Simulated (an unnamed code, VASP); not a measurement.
# NiO in two plane-wave programs

One calculation is typed for both programs; each brings its own data sets and cutoff. How far apart do they land?

Main program and level: unnamed code; plane waves, with VASP 6.6.1 beside it; band structure at PBE, band structure at LDA, DFT+U and band structure at LDA.

**1. The starting structure**

Symmetry: Fm-3m, No. 225, cubic system. Conventional cell: a = 4.177 Å, b = 4.177 Å, c = 4.177 Å, α = 90.00°, β = 90.00°, γ = 90.00°. Nearest to Ni lie 6 O at 2.09 Å. O has 6 Ni at 2.09 Å nearest. Farther neighbours and most contacts between anions are not listed.

**2. The unnamed code: band structure, PBE**

The unnamed code runs on its default PAW (the set named soft_2) files.

Levels along a path test the potential and the projectors away from the mesh points.

Contents of input.yaml:

```yaml
crystal:
  lattice:
    - [0.0, 2.08855, 2.08855]
    - [2.08855, 0.0, 2.08855]
    - [4.1771, 4.1771, 0.0]
  atoms:
    - { symbol: Ni, position: [0.0, 0.0, 0.0], spin: 1.0 }
    - { symbol: Ni, position: [0.0, 0.0, 0.5], spin: -1.0 }
    - { symbol: O, position: [0.5, 0.5, 0.25] }
    - { symbol: O, position: [0.5, 0.5, 0.75] }
hamiltonian:
  xc: pbe
  pseudopotentials: { kind: paw }
magnetization:
  spin_polarized: true
kpoints:
  mp_grid: { grid: [8, 8, 8] }
  band_path:
    path:
      - [0.0, 0.0, 0.0]
      - [0.0, 0.16667, 0.16667]
      - [0.0, 0.33333, 0.33333]
      - [0.0, 0.5, 0.5]
      - [-0.08333, 0.45833, 0.41667]
      - [-0.20833, 0.39583, 0.29167]
      - [-0.33333, 0.33333, 0.16667]
      - [-0.27778, 0.27778, 0.5]
      - [-0.17361, 0.17361, 0.5]
      - [-0.06944, 0.06944, 0.5]
      - [0.0, 0.0, 0.5]
      - [0.0, 0.0, 0.33333]
      - [0.0, 0.0, 0.16667]
      - [0.0, 0.0, 0.0]
      - [-0.07639, 0.07639, 0.0]
      - [-0.22917, 0.22917, 0.0]
      - [-0.34375, 0.34375, 0.0]
      - [-0.37847, 0.24306, 0.24306]
      - [-0.43056, 0.13889, 0.13889]
      - [-0.48264, 0.03472, 0.03472]
      - [-0.49653, 0.0, 0.02083]
      - [-0.48611, 0.0, 0.08333]
      - [-0.47569, 0.0, 0.14583]
      - [-0.46875, 0.0, 0.1875]
      - [-0.3125, 0.0, 0.29167]
      - [-0.15625, 0.0, 0.39583]
      - [0.0, 0.0, 0.5]
      - [0.0, 0.49306, 0.56944]
      - [0.0, 0.48264, 0.67361]
      - [0.0, 0.46875, 0.8125]
    npoints: 1
scf:
  occupations: { method: gaussian, width: 0.03 }
  n_extra_bands: 11
output:
  forces: true
  stress: true
  eigenvalues: true
  write_density: true
  write_potential: true
  elf: true
  volumetric_format: npy
```

Run with:

```bash
$ dft run input.yaml --threads 2 --pin off --max-ram 4608MiB --backend cpu --events-out ev --progress --plain --runs-dir out
```

Numbers of over 12 decimals in the logs are rounded to 6 here.

Output:

```text
scf.n_extra_bands = 11 over 24 filled bands (N_el = 48.0): the run solves 35 bands
Engine: dft, aarch64-unknown-linux-gnu
Pseudopotentials: kind: paw
Pseudopotential: Ni, paw, valence charge 18, recommended cutoff 420 eV (normal), Ni.paw
Pseudopotential: O, paw, valence charge 6, recommended cutoff 420 eV (normal), O.paw
Functional definition: PBE
  parameter kappa = 0.804
  parameter beta = 0.066725
  exchange = pbe_x(kappa = kappa, mu = beta*pi^2/3)
  correlation = pbe_c(beta = beta)
Crystal: 4 atoms, lattice volume = 36.441 Å³
Basis set: ecut = 420 eV, 683 PW (Γ), exchange–correlation on 40×40×80 points (8 copies of the dense FFT grid, shifted against one another)
Bands: 35, of which v1, the nominal top of the filled ones, is band 24 counted from 1 (23 counted from 0)
Symmetry: 12 space group operations
Space group: R-3m (ITA 166), of the structure as read, at distance tolerance 3.3e-5 Å
Magnetic group: BNS 166.102 (UNI 1332), of the structure as read, at distance tolerance 3.3e-5 Å
k-points: 65 of 512
Non-local potential: Ni, projectors of the file, l = 0: 3, l = 1: 2, l = 2: 3, l = 3: 1
Non-local potential: O, projectors of the file, l = 0: 2, l = 1: 2, l = 2: 1
PAW form: soft (Blöchl's): semilocal exchange-correlation on the pseudo side does not see the compensation charge
PAW one-centre angular grid: Ni, 590 points (default); XC on 64 Gauss nodes
PAW one-centre angular grid: O, 110 points (default); XC on 64 Gauss nodes
Initial density: superposition of atomic densities (chi_scale 0.1, normalization cell, long waves kept (reshape's long-wave potential 0.00 eV rms))
Starting moments: Σ|m| = 2 μB on 2 of 4 sites
Starting magnetic order: antiferromagnet; a translation exchanges its spin sublattices: spin-degenerate at every k-point
Initial wavefunctions: pseudopotential atomic-orbital guess
Functional: x = pbe(κ = 0.804, μ = 0.219515), c = pbe(β = 0.066725)
SCF iter   1: F=—  HF=-12809.555759 eV  |F-HF|=—  |Δ(HF+E_count)|=         —  Δρ=1.28e-1 (↑1.28e-1 ↓1.28e-1)  dr2=1.58e1  dr2_m=2.10e-1  M=0.000 μB ∫|m|=1.875 μB  β_m=0.30  ethr=3.10e-3  ⟨swp⟩=5.0  Hψ=8696  notcnv=0  defer=6
Mixer restart at iter 1: flushing history
preconditioner: auto → Kerker (q_TF=auto, 2.856 Å⁻¹)  [metal: Δε(μ)=0.013 eV  Ē_g=15.028 eV  σ=0.030 eV  W_gap=0.25  n_scr=16 (ndim 8)  ℏωp=34.8 eV  f_vac=0.000  D(μ)=1.16/eV (n_scr^D=2)]
spin=Collinear: Kerker preconditioning applied to the charge; magnetization (m = ρ↑ − ρ↓) channel mixes plain (no charge-response kernel on spin).
SCF iter   2: F=—  HF=-12810.912975 eV  |F-HF|=—  |Δ(HF+E_count)|=    1.36e0  Δρ=6.99e-2 (↑6.99e-2 ↓6.99e-2)  dr2=1.51e0  dr2_m=9.84e-1  M=0.000 μB ∫|m|=2.639 μB  β_m=0.36  ethr=3.10e-3  ⟨swp⟩=3.0  Hψ=4923  notcnv=0  defer=334
preconditioner: auto → none  [insulator: Δε(μ)=0.403 eV  Ē_g=15.151 eV  σ=0.030 eV  W_gap=1.00  n_scr=16 (ndim 8)  ℏωp=34.8 eV  f_vac=0.000  D(μ)=0.00/eV (n_scr^D=0)  ε∞_Penn≈6.3]
SCF iter   3: F=—  HF=-12811.583583 eV  |F-HF|=—  |Δ(HF+E_count)|=   6.71e-1  Δρ=4.54e-2 (↑4.54e-2 ↓4.54e-2)  dr2=2.92e-1  dr2_m=5.18e-1  M=0.000 μB ∫|m|=2.813 μB  β_m=0.62  ethr=3.10e-3  ⟨swp⟩=2.0  Hψ=3168  notcnv=0  defer=345
SCF iter   4: F=—  HF=-12811.892477 eV  |F-HF|=—  |Δ(HF+E_count)|=   3.09e-1  Δρ=1.44e-2 (↑1.44e-2 ↓1.44e-2)  dr2=1.02e-1  dr2_m=3.83e-2  M=0.000 μB ∫|m|=3.038 μB  β_m=0.81  ethr=6.09e-4  ⟨swp⟩=3.0  Hψ=3575  notcnv=0  defer=345
SCF iter   5: F=—  HF=-12811.889217 eV  |F-HF|=—  |Δ(HF+E_count)|=   3.26e-3  Δρ=6.06e-3 (↑6.06e-3 ↓6.06e-3)  dr2=2.52e-2  dr2_m=1.32e-3  M=0.000 μB ∫|m|=3.010 μB  β_m=0.67  ethr=2.12e-4  ⟨swp⟩=2.1  Hψ=3655  notcnv=0  defer=345
SCF iter   6: F=—  HF=-12811.877584 eV  |F-HF|=—  |Δ(HF+E_count)|=   1.16e-2  Δρ=1.76e-3 (↑1.76e-3 ↓1.76e-3)  dr2=1.91e-3  dr2_m=1.28e-4  M=0.000 μB ∫|m|=3.014 μB  β_m=0.72  ethr=5.26e-5  ⟨swp⟩=2.8  Hψ=3736  notcnv=0  defer=345
SCF iter   7: F=—  HF=-12811.877653 eV  |F-HF|=—  |Δ(HF+E_count)|=   6.91e-5  Δρ=5.83e-4 (↑5.83e-4 ↓5.83e-4)  dr2=1.67e-4  dr2_m=4.01e-5  M=0.000 μB ∫|m|=3.017 μB  β_m=0.83  ethr=3.98e-6  ⟨swp⟩=2.0  Hψ=3058  notcnv=0  defer=345
SCF iter   8: F=—  HF=-12811.877648 eV  |F-HF|=—  |Δ(HF+E_count)|=   4.89e-6  Δρ=1.71e-4 (↑1.71e-4 ↓1.71e-4)  dr2=6.91e-6  dr2_m=7.85e-6  M=0.000 μB ∫|m|=3.018 μB  β_m=0.85  ethr=3.47e-7  ⟨swp⟩=2.0  Hψ=2816  notcnv=0  defer=345
SCF iter   9: F=—  HF=-12811.877770 eV  |F-HF|=—  |Δ(HF+E_count)|=   1.22e-4  Δρ=3.56e-5 (↑3.56e-5 ↓3.56e-5)  dr2=4.91e-7  dr2_m=2.86e-7  M=0.000 μB ∫|m|=3.018 μB  β_m=0.92  ethr=1.44e-8  ⟨swp⟩=2.1  Hψ=2931  notcnv=0  defer=345
SCF iter  10: F=—  HF=-12811.877770 eV  |F-HF|=—  |Δ(HF+E_count)|=   1.65e-8  Δρ=1.80e-6 (↑1.80e-6 ↓1.80e-6)  dr2=1.49e-10  dr2_m=1.03e-9  M=0.000 μB ∫|m|=3.018 μB  β_m=0.91  ethr=1.02e-9  ⟨swp⟩=2.0  Hψ=2799  notcnv=0  defer=345
SCF iter  11: F=-12811.877770 eV  HF=-12811.877770 eV  |F-HF|=1.53e-9  |Δ(HF+E_count)|=   1.26e-9  Δρ=1.54e-6 (↑1.54e-6 ↓1.54e-6)  dr2=1.77e-9  dr2_m=2.79e-10  M=0.000 μB ∫|m|=3.018 μB  ethr=1.00e-12  ⟨swp⟩=9.9  Hψ=15008  notcnv=0
SCF 1 converged in 11 iterations: F = -12811.877770 eV  dr2 = 1.77e-9
  greatest PAW one-centre occupation: 1.002 electrons in one spin orbital (limit 2), on the Ni atom at site 1 (counted from 0), in its partial waves of l = 1
NSCF: frozen V_eff on 30 k-points
SCF converged after 11 iterations
Magnetization: 0.0000 μB (24.0000 up, 24.0000 down)
Absolute magnetization: 3.0172 μB (∫|ρ↑−ρ↓|, with the PAW one-centre terms)
Spin contamination: 1.5153 ħ² per cell (⟨S²⟩ above its minimum at these occupations)
Per-site moments (μB) at R_I (Å): [(1.365163, 0.861527), (-1.365163, 0.861527), (-4.735612220180861e-18, 0.861527), (2.926411525534487e-17, 0.861527)]
Free energy (F): -12811.877770 eV
Harris-Foulkes:  -12811.877770 eV  (|F-HF|=1.53e-9)
Internal energy: -12811.877770 eV  (E = F + TS)
E sigma→0 (E₀):  -12811.877770 eV
Fermi energy:    14.368916 eV
--- Per-component energies (eV) ---
  E_band       = -653.273634
  E_kinetic    = 904.394046
  E_local      = -8000.755874  (includes V_loc(G=0)·N_el)
  E_nonlocal   = 1385.527421
  E_hartree    = 3297.245917
  E_xc         = -312.179188
  E_vxc        = -400.465264  (∫ρ·V_xc dr)
  E_paw        = -3584.772932  (= ΣΔE_a)
  E_vpaw       = -1136.475803  (= ΣTr[D̂ρ^β])
  E_aug_tail   = 0.006250  (compensation charges beyond the density's cutoff)
  E_ewald      = -6501.343409
  E_smearing   = -0.000000  (= −TS)
  E_closure    = 0.000000  (closes the sum)
  Σ components = -12811.877770   (vs F -12811.877770, Δ=0.00e0)
--- Forces (eV/Å), atoms counted from 1 ---
  atom   1  Ni     0.00000000    -0.00000000    -0.00000000
  atom   2  Ni     0.00000000     0.00000000     0.00000000
  atom   3  O     -0.00000000    -0.00000000     0.00000000
  atom   4  O      0.00000000     0.00000000    -0.00000000
  max |Σ_I F_I| component: 1.89e-29 eV/Å
--- Stress (GPa, compression-positive) ---
        2.173709      -0.268630       0.268630
       -0.268630       2.173709       0.268630
        0.268630       0.268630       2.173709
  P = ⅓ Tr σ = 2.1737 GPa (21.737 kbar)
--- Band table (eV; the first three rows and the last of 130) ---
  k-point 0 ↑: bands = [... 20 lower, 12.3801, 13.3224, 13.3224, 13.5925, 15.9802, 15.9802, 16.0539, 20.0521, ... 7 higher]
  k-point 1 ↑: bands = [... 20 lower, 12.6693, 13.3124, 13.3124, 13.5471, 15.9191, 15.9191, 16.3504, 20.0267, ... 7 higher]
  k-point 2 ↑: bands = [... 20 lower, 13.0618, 13.3521, 13.3521, 13.4329, 15.7552, 15.7552, 17.0692, 19.8732, ... 7 higher]
  k-point 64 ↓: bands = [... 20 lower, 13.2255, 13.3633, 13.6897, 13.6941, 15.4138, 15.6510, 23.1984, 23.3199, ... 7 higher]
```

It took 10 s on 2 threads of Arm Neoverse N1, shared host; peak memory 0.42 GiB.

The column dr2 measures how far the density is from self-consistency, as an energy; F and HF (Harris–Foulkes) agree once it is small.

[end of part 1 of 3]

[Lines on the potential files, build, host, timing and source positions are cut from VASP's logs without a mark.]

[Logs are printed without paths, hosts, clocks, repeated set-up lines and the standing remarks that a program may print on its own settings, such as how far it seeks lower states.]

[Hosts, paths, dates, database ids (printed as entryN), source tags and the programs' standing remarks are cut or masked in the printed files.]
